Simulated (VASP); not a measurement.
# ScB2 (P6/mmm) in VASP: relaxation of shape and atoms at fixed volume with r2SCAN

Aim: the relaxation of shape and atoms at fixed volume of ScB2 with r2SCAN.

Everything below comes from runs of VASP 6.6.1. Logs are shortened: lines on timing, memory, paths and dates and some standing lists are left out, and cuts for length are marked.

## 1. The cell of the first run

It takes space group P6/mmm (No. 191, hexagonal). The conventional cell has a = 3.111 Å, b = 3.111 Å, c = 3.490 Å, α = 90.00°, β = 90.00°, γ = 120.00°. Sc (site symmetry 6/mmm) has 12 B at 2.50 Å and 6 Sc at 3.11 Å within 3.3 Å. Within 2.4 Å of B (site symmetry -6m2) lie 3 B at 1.80 Å.

## 2. Relaxation of shape and atoms at fixed volume, r2SCAN (9.75 Å³/atom)

The input, POSCAR:

```
ScB2
1.0
    3.1111795002      0.0000000000      0.0000000000
   -1.5555897501      2.6943604829      0.0000000000
    0.0000000000      0.0000000000      3.4895215634
Sc B
1 2
Direct
    0.0000000000      0.0000000000      0.0000000000
    0.3333333333      0.6666666667      0.5000000000
    0.6666666667      0.3333333333      0.5000000000
```

The input, INCAR.step1:

```
SYSTEM = ScB2
ALGO = Normal
EDIFF = 1E-4
ENCUT = 600
GGA = PE
ISMEAR = 0
LASPH = .TRUE.
LCHARG = .FALSE.
LREAL = .FALSE.
LWAVE = .TRUE.
NELM = 100
PREC = Accurate
SIGMA = 0.1
```

The input, INCAR.step2:

```
SYSTEM = ScB2
ALGO = Normal
EDIFF = 1E-6
EDIFFG = -0.01
ENCUT = 600
IBRION = 2
ISIF = 4
ISMEAR = 0
ISTART = 1
LASPH = .TRUE.
LCHARG = .FALSE.
LMIXTAU = .TRUE.
LREAL = .FALSE.
LWAVE = .FALSE.
METAGGA = R2SCAN
NELM = 100
NSW = 50
PREC = Accurate
SIGMA = 0.1
```

The input, KPOINTS:

```
k-points
0
G
  15 15 12
  0 0 0
```

Potentials or basis: VASP PAW PBE potentials, release 64 (Sc_sv, B).

Command:

```console
$ cat potpaw_PBE.64/Sc_sv/POTCAR potpaw_PBE.64/B/POTCAR > POTCAR
$ cp INCAR.step1 INCAR
$ mpirun -np 1 vasp_std > vasp.out
$ cp INCAR.step2 INCAR
$ mpirun -np 1 vasp_std > vasp.out
```

OUTCAR:

```text
SYSTEM = ScB2
   EDIFF = 1E-6
   EDIFFG = -0.01
   ENCUT = 600
   IBRION = 2
   ISIF = 4
   ISMEAR = 0
   ISTART = 1
   LASPH = .TRUE.
   LREAL = .FALSE.
   METAGGA = R2SCAN
   NELM = 100
   NSW = 50
   PREC = Accurate

 ion  position               nearest neighbor table
   1  0.000  0.000  0.000-   2 2.50   3 2.50   2 2.50   3 2.50   2 2.50   2 2.50   3 2.50   3 2.50
                             3 2.50   3 2.50   2 2.50   2 2.50
   2  0.333  0.667  0.500-   3 1.80   3 1.80   3 1.80   1 2.50   1 2.50   1 2.50   1 2.50   1 2.50
                             1 2.50
   3  0.667  0.333  0.500-   2 1.80   2 1.80   2 1.80   1 2.50   1 2.50   1 2.50   1 2.50   1 2.50
                             1 2.50

  LATTYP: Found a hexagonal cell.
 ALAT       =     3.1111795002
 C/A-ratio  =     1.1216072757

  Lattice vectors:

 A1 = (   3.1111795002,   0.0000000000,   0.0000000000)
 A2 = (  -1.5555897501,   2.6943604829,   0.0000000000)
 A3 = (   0.0000000000,   0.0000000000,   3.4895215634)

Analysis of symmetry for initial positions (statically):
=====================================================================
 Subroutine PRICEL returns:
 Original cell was already a primitive cell.

 Routine SETGRP: Setting up the symmetry group for a
 hexagonal supercell.

 Subroutine GETGRP returns: Found 24 space group operations
 (whereof 24 operations were pure point group operations)
 out of a pool of 24 trial point group operations.

The static configuration has the point symmetry D_6h.

Analysis of symmetry for dynamics (positions and initial velocities):
=====================================================================
 Subroutine PRICEL returns:
 Original cell was already a primitive cell.

 Routine SETGRP: Setting up the symmetry group for a
 hexagonal supercell.

 Subroutine GETGRP returns: Found 24 space group operations
 (whereof 24 operations were pure point group operations)
 out of a pool of 24 trial point group operations.

The dynamic configuration has the point symmetry D_6h.

 Subroutine INISYM returns: Found 24 space group operations
 (whereof 24 operations are pure point group operations),
 and found     1 'primitive' translations

----------------------------------------------------------------------------------------

                                     Primitive cell

  volume of cell :      29.2514

  direct lattice vectors                    reciprocal lattice vectors
     3.111179500  0.000000000  0.000000000     0.321421506  0.185572793  0.000000000
    -1.555589750  2.694360483  0.000000000     0.000000000  0.371145586  0.000000000
     0.000000000  0.000000000  3.489521563     0.000000000  0.000000000  0.286572237

  length of vectors
     3.111179500  3.111179500  3.489521563     0.371145586  0.371145586  0.286572237

  position of ions in fractional coordinates (direct lattice)
     0.000000000  0.000000000  0.000000000
     0.333333333  0.666666667  0.500000000
     0.666666667  0.333333333  0.500000000

  ion indices of the primitive-cell ions
   primitive index   ion index
                 1           1
                 2           2
                 3           3

----------------------------------------------------------------------------------------

 KPOINTS: k-points

Automatic generation of k-mesh.
 Grid dimensions read from file:
 generate k-points for:   15   15   12

 Generating k-lattice:
[... 71 lines left out ...]
   TEBEG  =    0.0;   TEEND  =   0.0 temperature during run
   PSTRESS=    0.0 pullay stress
   NELECT =      17.0000    total number of electrons
   NUPDOWN=      -1.0000    fix difference up-down
   EMIN   =  10.00;   EMAX   =-10.00  energy-range for DOS
   EFERMI =   0.00;   METHOD = LEGACY
   ISMEAR =     0;   SIGMA  =   0.10  broadening in eV -4-tet -1-fermi 0-gaus
   EFERMI_NEDOS =   21; number of points for ismear=-14 and -15
   IALGO  =     38    algorithm
   IMIX   =      4    mixing-type and parameters
     AMIX     =   0.40;   BMIX     =  1.00
     AMIX_MAG =   1.60;   BMIX_MAG =  1.00
  volume/ion in A,a.u.               =       9.75        65.80
  Fermi-wavevector in a.u.,A,eV,Ry     =   1.366183  2.581712 25.394680  1.866456
  Thomas-Fermi vector in A             =   2.492346
   LORBIT       =      0    0 simple, 1 ext, 2 COOP (PROOUT), +10 PAW based schemes
   METAGGA = R2SCAN    functional components
   LHFCALC =     F    Hartree Fock is set to
   AEXX    =    0.0000 exact exchange contribution
   IVDW    =     0    specifies the selected vdW correction
   LEPSILON=     F    determine dielectric tensor
   LRPA    =     F    only Hartree local field effects (RPA)
 conjugate gradient relaxation of ions
 non-spin polarized calculation
 Gauss-broadening in eV      SIGMA  =   0.10
  energy-cutoff  :      600.00
  volume of cell :       29.25
 maximum number of plane-waves:       997
 NGX is ok and might be reduce to    28
   NGX = 13   NGY = 13   NGZ = 13

--------------------------------------- Ionic step        1  -------------------------------------------

 number of electron      17.0000000 magnetization

 Free energy of the ion-electron system (eV)
  ---------------------------------------------------
  ext. energy  EPLUGINS =         0.00000000
  ---------------------------------------------------
  free energy    TOTEN  =       -28.72606474 eV

  energy without entropy =      -28.72186590  energy(sigma->0) =      -28.72396532

------------------------ aborting loop because EDIFF is reached ----------------------------------------

  FORCE on cell =-STRESS in cart. coord.  units (eV):
  Direction    XX          YY          ZZ          XY          YZ          ZX
  --------------------------------------------------------------------------------------
  -------------------------------------------------------------------------------------
  Total        1.3884143      1.3884143      1.2713028      0.0000000     -0.0000000      0.0000000
  in kB       76.0471599     76.0471599     69.6326514      0.0000000     -0.0000000      0.0000000
  external PRESSURE =      73.9089904 kB  Pullay stress =       0.0000000 kB

 VOLUME and BASIS-vectors are now :
 -----------------------------------------------------------------------------
  energy-cutoff  :      600.00
  volume of cell :       29.25
      direct lattice vectors                 reciprocal lattice vectors
     3.111179500  0.000000000  0.000000000     0.321421506  0.185572793  0.000000000
    -1.555589750  2.694360483  0.000000000     0.000000000  0.371145586  0.000000000
     0.000000000  0.000000000  3.489521563     0.000000000  0.000000000  0.286572237

 POSITION                                       TOTAL-FORCE (eV/Angst)
 -----------------------------------------------------------------------------------
      0.00000      0.00000      0.00000         0.000000      0.000000     -0.000000
     -0.00000      1.79624      1.74476        -0.000000      0.000000     -0.000000
      1.55559      0.89812      1.74476         0.000000     -0.000000      0.000000
 -----------------------------------------------------------------------------------
    total drift:                               -0.000000      0.000000      0.000000

  FREE ENERGIE OF THE ION-ELECTRON SYSTEM (eV)
  ---------------------------------------------------
  free  energy   TOTEN  =       -28.7260647412 eV

  energy  without entropy=      -28.7218659018  energy(sigma->0) =      -28.72396532

--------------------------------------- Ionic step        2  -------------------------------------------

 number of electron      17.0000000 magnetization

 Free energy of the ion-electron system (eV)
  ---------------------------------------------------
  ext. energy  EPLUGINS =         0.00000000
  ---------------------------------------------------
  free energy    TOTEN  =       -28.72612635 eV

  energy without entropy =      -28.72195928  energy(sigma->0) =      -28.72404281

 E-fermi :   6.3572     XC(G=0): -12.8445

 val. band max:        6.3503996740   @ k =   0.2667   0.0667   0.3333
 cond. band min:       6.3672805324   @ k =   0.2000   0.1333   0.4167
 fundamental gap:      0.0168808583
 Fermi energy:         6.3572320496

 k-point     1 :       0.0000    0.0000    0.0000
  band No.  band energies     occupation
      1     -43.9657      2.00000
      2     -21.7420      2.00000
      3     -21.3983      2.00000
      4     -21.3983      2.00000
      5      -6.2845      2.00000
      6       4.5117      2.00000
      7       5.3579      2.00000
      8       5.3579      2.00000
      9       6.0094      2.00000
     10      10.7651      0.00000
     11      10.7651      0.00000
     12      11.6292      0.00000
[... 331 lines left out ...]
 k-point    24 :       0.4000    0.2000    0.0000
  band No.  band energies     occupation
      1     -43.8787      2.00000
      2     -21.9051      2.00000
      3     -21.6552      2.00000
      4     -21.6226      2.00000
      5      -1.7340      2.00000
      6      -1.3367      2.00000
      7       1.7620      2.00000
      8       4.7237      2.00000
      9       7.1130      0.00000
     10       8.1016      0.00000
     11      10.4569      0.00000
     12      11.5526      0.00000

 [... further k-points ...]

------------------------ aborting loop because EDIFF is reached ----------------------------------------

  FORCE on cell =-STRESS in cart. coord.  units (eV):
  Direction    XX          YY          ZZ          XY          YZ          ZX
  --------------------------------------------------------------------------------------
  -------------------------------------------------------------------------------------
  Total        1.3314188      1.3314188      1.3478432      0.0000000      0.0000000      0.0000000
  in kB       72.9253661     72.9253661     73.8249741      0.0000000      0.0000000      0.0000000
  external PRESSURE =      73.2252354 kB  Pullay stress =       0.0000000 kB

 VOLUME and BASIS-vectors are now :
 -----------------------------------------------------------------------------
  energy-cutoff  :      600.00
  volume of cell :       29.25
      direct lattice vectors                 reciprocal lattice vectors
     3.113133777  0.000000000  0.000000000     0.321219733  0.185456299  0.000000000
    -1.556566888  2.696052936 -0.000000000    -0.000000000  0.370912598  0.000000000
    -0.000000000 -0.000000000  3.485141829    -0.000000000  0.000000000  0.286932369

 POSITION                                       TOTAL-FORCE (eV/Angst)
 -----------------------------------------------------------------------------------
     -0.00000     -0.00000      3.48514         0.000000     -0.000000     -0.000000
     -0.00000      1.79737      1.74257         0.000000      0.000000      0.000000
      1.55657      0.89868      1.74257        -0.000000     -0.000000     -0.000000
 -----------------------------------------------------------------------------------
    total drift:                               -0.000000      0.000000      0.000000

  FREE ENERGIE OF THE ION-ELECTRON SYSTEM (eV)
  ---------------------------------------------------
  free  energy   TOTEN  =       -28.7261263453 eV

  energy  without entropy=      -28.7219592820  energy(sigma->0) =      -28.72404281

 reached required accuracy - stopping structural energy minimisation
```

Wall time 19 min (1 thread of Intel Xeon 8259CL, shared host); peak memory 0.21 GiB.

Results:

```yaml
Free_energy: -28.7261 eV
Energy_gained_by_relaxing: 0.0 meV/atom
Ionic_steps: 2
Pressure_after_relaxing: 7.3 GPa
Band_gap_on_the_k_mesh: zero (an odd number of electrons rules out a gap without spin polarisation)
```

Stress tensor (GPa, compression positive):
```
7.29 0.00 0.00
0.00 7.29 0.00
0.00 0.00 7.38
```

Final structure:
```cif
data_structure
_symmetry_space_group_name_H-M 'P 1'
_symmetry_Int_Tables_number 1
_cell_length_a 3.1131
_cell_length_b 3.1131
_cell_length_c 3.4851
_cell_angle_alpha 90.000
_cell_angle_beta 90.000
_cell_angle_gamma 120.000
_cell_volume 29.25
loop_
_atom_site_label
_atom_site_type_symbol
_atom_site_fract_x
_atom_site_fract_y
_atom_site_fract_z
_atom_site_occupancy
Sc1 Sc 0.00000 0.00000 0.00000 1
B1 B 0.33333 0.66667 0.50000 1
B2 B 0.66667 0.33333 0.50000 1
```

Levels at points of the mesh, in eV from the Fermi level:
| k point | band 5 | band 6 | band 7 | band 8 | band 9 | band 10 | band 11 | band 12 |
| --- | --- | --- | --- | --- | --- | --- | --- | --- |
| (0.00, 0.00, 0.00) | -12.64 | -1.85 | -1.00 | -1.00 | -0.35 | 4.41 | 4.41 | 5.27 |
| (0.00, 0.00, 0.50) | -11.01 | -6.31 | 0.44 | 0.44 | 2.12 | 2.12 | 2.65 | 2.65 |

Caveat: the PAW data sets were made with another functional, which shifts forces and pressure a little; an odd number of electrons without spin polarisation forces a metal; a magnetic or distorted state may lie lower.
